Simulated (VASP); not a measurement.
# LuSeO3F (P1) in VASP: a series of runs

Runs on LuSeO3F. Level: PBEsol. Tasks: single point.

Program: VASP 6.6.1. These are calculated values, not measurements. Logs are shortened: lines on timing, memory, paths and dates and some standing lists are left out, and cuts for length are marked.

## Step 1: The cell of the first run

The typed cell holds 24 atoms: a = 8.153 Å, b = 8.153 Å, c = 6.528 Å, α = 92.78°, β = 87.22°, γ = 63.66°.

## Step 2: Single point, PBEsol

INCAR

```
SYSTEM = LuSeO3F
  PREC = Accurate
  ENCUT = 520
  EDIFF = 1E-6
  ISMEAR = -1
  SIGMA = 0.05
  LREAL = Auto
  LASPH = .True.
  NELM = 80
  ALGO = Normal
  ISIF = 2
  LWAVE = .False.
  LCHARG = .False.
  GGA = PS
  NBANDS = 130
```

KPOINTS

```
regular mesh
0
Gamma
  1 1 2
  0 0 0
```

POSCAR

```
LuSeO3F
1.0
   -4.2994010000     -6.9267470000      0.0000000000
    4.2994010000     -6.9267470000      0.0000000000
   -0.6014240000      0.0000000000      6.5004590000
Lu Se O F
4 4 12 4
Direct
    0.1089240896      0.6403453727      0.6286632990
    0.8988814782      0.3544485482      0.3707276671
    0.5980918364      0.1425877351      0.6306785413
    0.3966828110      0.8531390751      0.3669433189
    0.7829648337      0.4751004602      0.8484323953
    0.2140043901      0.5455296307      0.1402670181
    0.2967134827      0.9534404496      0.8520321411
    0.7063514585      0.0458486723      0.1646652952
    0.0762792249      0.6598527574      0.9607475411
    0.9065985515      0.3469769003      0.0293671570
    0.9424452664      0.4878653831      0.6750292556
    0.2371877843      0.6919640961      0.3248385999
    0.0732552149      0.5083886650      0.3302382186
    0.7652053376      0.3231554760      0.6566920890
    0.5848330500      0.1723477739      0.9779463266
    0.4407865480      0.8038814036      0.0086301598
    0.4444179725      0.9808542368      0.6831363754
    0.7289121005      0.2023764250      0.3249155175
    0.5234850036      0.0395209789      0.3028555368
    0.2722457022      0.7950518330      0.6743216133
    0.3455288621      0.3656419082      0.6693681169
    0.6489098695      0.6017637873      0.3541596063
    0.8356069901      0.9167740337      0.6550614349
    0.1496017390      0.1100295136      0.3697277377
```

Potentials or basis: VASP PAW PBE potentials, release 64 (Lu, Se, O, F).

On the command line:

```bash
$ cat potpaw_PBE.64/Lu/POTCAR potpaw_PBE.64/Se/POTCAR potpaw_PBE.64/O/POTCAR potpaw_PBE.64/F/POTCAR > POTCAR
$ mpirun -np 1 vasp_std > vasp.out
```

OUTCAR:

```text
SYSTEM = LuSeO3F
   PREC = Accurate
   ENCUT = 520
   EDIFF = 1E-6
   ISMEAR = -1
   LREAL = Auto
   LASPH = .True.
   NELM = 80
   ISIF = 2
   GGA = PS

 ion  position               nearest neighbor table
   1  0.109  0.640  0.629-   9 2.16  20 2.22  11 2.23  21 2.25  13 2.27  12 2.34  23 2.35   6 3.23

   2  0.899  0.354  0.371-  24 2.13  22 2.15  14 2.20  10 2.22  18 2.25  13 2.29  11 2.34   5 3.19

   3  0.598  0.143  0.631-  23 2.01  21 2.05  17 2.21  15 2.26  18 2.39  14 2.41  19 2.46   8 3.09

   4  0.397  0.853  0.367-  22 2.16  24 2.17  19 2.23  12 2.24  16 2.34  20 2.37  17 2.39   7 3.20

   5  0.783  0.475  0.848-  10 1.67  11 1.72  14 1.77   2 3.19
   6  0.214  0.546  0.140-   9 1.68  12 1.73  13 1.78   1 3.23
   7  0.297  0.953  0.852-  17 1.69  16 1.70  20 1.78   4 3.20
   8  0.706  0.046  0.165-  18 1.69  15 1.69  19 1.73   3 3.09
   9  0.076  0.660  0.961-   6 1.68   1 2.16
  10  0.907  0.347  0.029-   5 1.67   2 2.22
  11  0.942  0.488  0.675-   5 1.72   1 2.23   2 2.34
  12  0.237  0.692  0.325-   6 1.73   4 2.24   1 2.34
  13  0.073  0.508  0.330-   6 1.78   1 2.27   2 2.29
  14  0.765  0.323  0.657-   5 1.77   2 2.20   3 2.41
  15  0.585  0.172  0.978-   8 1.69   3 2.26
  16  0.441  0.804  0.009-   7 1.70   4 2.34
  17  0.444  0.981  0.683-   7 1.69   3 2.21   4 2.39
  18  0.729  0.202  0.325-   8 1.69   2 2.25   3 2.39
  19  0.523  0.040  0.303-   8 1.73   4 2.23   3 2.46
  20  0.272  0.795  0.674-   7 1.78   1 2.22   4 2.37
  21  0.346  0.366  0.669-   3 2.05   1 2.25
  22  0.649  0.602  0.354-   2 2.15   4 2.16
  23  0.836  0.917  0.655-   3 2.01   1 2.35
  24  0.150  0.110  0.370-   2 2.13   4 2.17

  LATTYP: Found a base centered monoclinic cell.
 ALAT       =     8.5988020000
 B/A-ratio  =     1.6110958247
 C/A-ratio  =     0.7592013003
 COS(beta)  =    -0.0921267738

  Lattice vectors:

 A1 = (   4.2994010000,  -6.9267470000,   0.0000000000)
 A2 = (   4.2994010000,   6.9267470000,   0.0000000000)
 A3 = (  -0.6014240000,   0.0000000000,   6.5004590000)

Analysis of symmetry for initial positions (statically):
=====================================================================
 Subroutine PRICEL returns:
 Original cell was already a primitive cell.

 Routine SETGRP: Setting up the symmetry group for a
 base centered monoclinic supercell.

 Subroutine GETGRP returns: Found  1 space group operations
 (whereof  1 operations were pure point group operations)
 out of a pool of  4 trial point group operations.

The static configuration has the point symmetry C_1 .

Analysis of symmetry for dynamics (positions and initial velocities):
=====================================================================
 Subroutine PRICEL returns:
 Original cell was already a primitive cell.

 Routine SETGRP: Setting up the symmetry group for a
 base centered monoclinic supercell.

 Subroutine GETGRP returns: Found  1 space group operations
 (whereof  1 operations were pure point group operations)
 out of a pool of  4 trial point group operations.

The dynamic configuration has the point symmetry C_1 .

 Subroutine INISYM returns: Found  1 space group operations
 (whereof  1 operations are pure point group operations),
 and found     1 'primitive' translations

----------------------------------------------------------------------------------------

                                     Primitive cell

  volume of cell :     387.1786

  direct lattice vectors                    reciprocal lattice vectors
    -4.299401000 -6.926747000  0.000000000    -0.116295270 -0.072183956 -0.010759666
     4.299401000 -6.926747000  0.000000000     0.116295270 -0.072183956  0.010759666
    -0.601424000  0.000000000  6.500459000     0.000000000  0.000000000  0.153835291

  length of vectors
     8.152586888  8.152586888  6.528221660     0.137298520  0.137298520  0.153835291

  position of ions in fractional coordinates (direct lattice)
     0.108924090  0.640345373  0.628663299
     0.898881478  0.354448548  0.370727667
     0.598091836  0.142587735  0.630678541
     0.396682811  0.853139075  0.366943319
     0.782964834  0.475100460  0.848432395
     0.214004390  0.545529631  0.140267018
[... 16 lines left out ...]
     0.835606990  0.916774034  0.655061435
     0.149601739  0.110029514  0.369727738

  ion indices of the primitive-cell ions
   primitive index   ion index
                 1           1
                 2           2
                 3           3
                 4           4
                 5           5
                 6           6
[... 16 lines left out ...]
                23          23
                24          24

----------------------------------------------------------------------------------------

 KPOINTS: regular mesh

Automatic generation of k-mesh.
 Grid dimensions read from file:
 generate k-points for:    1    1    2

 Generating k-lattice:

  Cartesian coordinates                     Fractional coordinates (reciprocal lattice)
    -0.116295270 -0.072183956 -0.010759666     1.000000000  0.000000000  0.000000000
     0.116295270 -0.072183956  0.010759666     0.000000000  1.000000000  0.000000000
     0.000000000  0.000000000  0.076917645     0.000000000  0.000000000  0.500000000

  Length of vectors
     0.137298520  0.137298520  0.076917645

  Shift w.r.t. Gamma in fractional coordinates (k-lattice)
     0.000000000  0.000000000  0.000000000

 Subroutine IBZKPT returns following result:
 ===========================================

 Found      2 irreducible k-points:

 Following reciprocal coordinates:
            Coordinates               Weight
  0.000000  0.000000  0.000000      1.000000
  0.000000  0.000000  0.500000      1.000000
   k-points           NKPTS =      2   k-points in BZ     NKDIM =      2   number of bands    NBANDS=    130
   number of dos      NEDOS =    301   number of ions     NIONS =     24
   total plane-waves  NPLWV = 204800
   dimension x,y,z NGX =    64 NGY =   64 NGZ =   50
   dimension x,y,z NGXF=   128 NGYF=  128 NGZF=  100
   ions per type =               4   4  12   4
   NGX,Y,Z   is equivalent  to a cutoff of  13.05, 13.05, 12.73 a.u.
   NGXF,Y,Z  is equivalent  to a cutoff of  26.10, 26.10, 25.47 a.u.
 SYSTEM =  LuSeO3F
   PREC   = accura    normal or accurate (medium, high low for compatibility)
   ISTART =      0    job   : 0-new  1-cont  2-samecut
   ICHARG =      2    charge: 1-file 2-atom 10-const
   ISPIN  =      1    spin polarized calculation?
   LNONCOLLINEAR =      F non collinear calculations
   LSORBIT =      F    spin-orbit coupling
   LASPH  =      T    aspherical Exc in radial PAW
   ENCUT  =  520.0 eV  38.22 Ry    6.18 a.u.  15.16 15.16 12.14*2*pi/ulx,y,z
   NELM   =     80;   NELMIN=  2; NELMDL= -5     # of ELM steps
   EDIFF  = 0.1E-05   stopping-criterion for ELM
   LREAL  =      T    real-space projection
   EDIFFG = 0.1E-04   stopping-criterion for IOM
   NSW    =      0    number of steps for IOM
   IBRION =     -1    ionic relax: 0-MD 1-quasi-New 2-CG
   NFREE  =      0    steps in history (QN), initial steepest desc. (CG)
   ISIF   =      2    stress and relaxation
   ISYM   =      2    0-nonsym 1-usesym 2-fastsym
   POTIM  = 0.5000    time-step for ionic-motion
   TEBEG  =    0.0;   TEEND  =   0.0 temperature during run
   PSTRESS=    0.0 pullay stress
   NELECT =     224.0000    total number of electrons
   NUPDOWN=      -1.0000    fix difference up-down
   EMIN   =  10.00;   EMAX   =-10.00  energy-range for DOS
   EFERMI =   0.00;   METHOD = LEGACY
   ISMEAR =    -1;   SIGMA  =   0.05  broadening in eV -4-tet -1-fermi 0-gaus
   EFERMI_NEDOS =   21; number of points for ismear=-14 and -15
   IALGO  =     38    algorithm
   IMIX   =      4    mixing-type and parameters
     AMIX     =   0.40;   BMIX     =  1.00
     AMIX_MAG =   1.60;   BMIX_MAG =  1.00
  volume/ion in A,a.u.               =      16.13       108.87
  Fermi-wavevector in a.u.,A,eV,Ry     =   1.364124  2.577820 25.318174  1.860833
  Thomas-Fermi vector in A             =   2.490467
   LORBIT       =      0    0 simple, 1 ext, 2 COOP (PROOUT), +10 PAW based schemes
   GGA     = PS    functional components
   LHFCALC =     F    Hartree Fock is set to
   AEXX    =    0.0000 exact exchange contribution
   IVDW    =     0    specifies the selected vdW correction
   LEPSILON=     F    determine dielectric tensor
   LRPA    =     F    only Hartree local field effects (RPA)
 non-spin polarized calculation
  energy-cutoff  :      520.00
  volume of cell :      387.18
 maximum number of plane-waves:     10432
 NGX is ok and might be reduce to    64
   NGX = 31   NGY = 31   NGZ = 25

 number of electron     223.9999990 magnetization

 Free energy of the ion-electron system (eV)
  ---------------------------------------------------
  ext. energy  EPLUGINS =         0.00000000
  ---------------------------------------------------
  free energy    TOTEN  =      -161.33836585 eV

  energy without entropy =     -161.33836585  energy(sigma->0) =     -161.33836585

 E-fermi :   1.2633     XC(G=0):  -9.4197

 val. band max:        0.0428319029   @ k =   0.0000   0.0000   0.0000
 cond. band min:       4.0194247652   @ k =   0.0000   0.0000   0.0000
 fundamental gap:      3.9765928623
 Fermi energy:         1.2632660491

 k-point     1 :       0.0000    0.0000    0.0000
  band No.  band energies     occupation
      1     -53.7856      2.00000
      2     -53.7576      2.00000
      3     -53.3983      2.00000
      4     -53.3096      2.00000
      5     -25.2288      2.00000
      6     -25.1461      2.00000
[... 116 lines left out ...]
    123       6.1542      0.00000
    124       6.4662      0.00000

 k-point     2 :       0.0000    0.0000    0.5000
  band No.  band energies     occupation
      1     -53.7856      2.00000
      2     -53.7576      2.00000
      3     -53.3983      2.00000
      4     -53.3096      2.00000
      5     -25.2287      2.00000
      6     -25.1460      2.00000
[... 116 lines left out ...]
    123       6.2851      0.00000
    124       6.4568      0.00000
 [bands above 124 left out]

------------------------ aborting loop because EDIFF is reached ----------------------------------------

  FORCE on cell =-STRESS in cart. coord.  units (eV):
  Direction    XX          YY          ZZ          XY          YZ          ZX
  --------------------------------------------------------------------------------------
  -------------------------------------------------------------------------------------
  Total        3.9236437      0.4487400      0.9667460      0.4404850      0.7134027      1.4778873
  in kB       16.2363666      1.8569237      4.0004758      1.8227640      2.9521201      6.1156217
  external PRESSURE =       7.3645887 kB  Pullay stress =       0.0000000 kB

 VOLUME and BASIS-vectors are now :
 -----------------------------------------------------------------------------
  energy-cutoff  :      520.00
  volume of cell :      387.18
      direct lattice vectors                 reciprocal lattice vectors
    -4.299401000 -6.926747000  0.000000000    -0.116295270 -0.072183956 -0.010759666
     4.299401000 -6.926747000  0.000000000     0.116295270 -0.072183956  0.010759666
    -0.601424000  0.000000000  6.500459000     0.000000000  0.000000000  0.153835291

 POSITION                                       TOTAL-FORCE (eV/Angst)
 -----------------------------------------------------------------------------------
      1.90670     -5.19000      4.08660         0.126584      0.134429     -0.386314
     -2.56370     -8.68150      2.40990         0.166475     -0.442772     -0.106753
     -2.33770     -5.13050      4.09970         0.582586     -1.027582      0.176643
      1.74180     -8.65720      2.38530        -0.203419      0.044602     -0.063844
     -1.83390     -8.71430      5.51520         0.151024      0.687859     -0.633104
      1.34100     -5.26110      0.91180        -1.299055      0.949689      0.512767
[... 16 lines left out ...]
     -0.04500    -12.13830      4.25820        -2.453351      0.081978     -0.096577
     -0.39250     -1.79840      2.40340        -0.335567      0.236387     -0.175436
 -----------------------------------------------------------------------------------
    total drift:                               -0.000291     -0.010628      0.003912

  FREE ENERGIE OF THE ION-ELECTRON SYSTEM (eV)
  ---------------------------------------------------
  free  energy   TOTEN  =      -161.3383658457 eV

  energy  without entropy=     -161.3383658456  energy(sigma->0) =     -161.33836585
```

Run time: 4.9 min. Hardware: 1 thread of Intel Xeon Platinum 8259CL at 2.50GHz (Skylake/Cascade Lake), shared host; peak memory 0.5 GiB.

What came out:

- Free energy: -161.3384 eV
- Pressure: 0.7 GPa
- Largest force: 2.457 eV/Å
- Band gap on the k mesh: 3.98 eV

Forces on the atoms (eV/Å):
```
Lu   0.127  0.134 -0.386
Lu   0.166 -0.443 -0.107
Lu   0.583 -1.028  0.177
Lu  -0.203  0.045 -0.064
Se   0.151  0.688 -0.633
Se  -1.299  0.950  0.513
Se  -0.554  1.283  0.447
Se  -0.151  0.830 -2.215
O    0.673 -0.242  0.670
O   -0.514  0.048  0.068
O   -0.022 -0.929 -0.218
O    0.587 -0.626 -0.138
O    0.159  0.043 -0.768
O    0.160  1.010  1.297
O   -0.124 -0.269 -0.455
O    0.669  0.058  0.802
O   -0.322 -0.451 -1.048
O    0.263 -0.083  0.853
O   -0.360 -0.250  1.205
O    0.400 -0.609  0.193
F    1.796 -0.256  0.078
F    0.605 -0.222  0.000
F   -2.453  0.082 -0.097
F   -0.336  0.236 -0.175
```

Levels at points of the mesh, in eV from the valence-band top:
```tsv
k point	band 109	band 110	band 111	band 112	band 113	band 114	band 115	band 116
(0.00, 0.00, 0.00)	-0.71	-0.53	-0.03	0.00	3.98	4.06	4.40	4.85
(0.00, 0.00, 0.50)	-0.69	-0.53	-0.18	-0.14	4.21	4.28	4.52	4.63
```

Caveat: the k points lie up to 0.86 Å⁻¹ apart; the PAW data sets were made with another functional, which shifts forces and pressure a little; spin-orbit coupling is left out, which moves the levels of the heavy elements; an odd mesh through Γ misses points on the zone boundary, where band edges can lie.

(Part 1 of 2 ends here.)
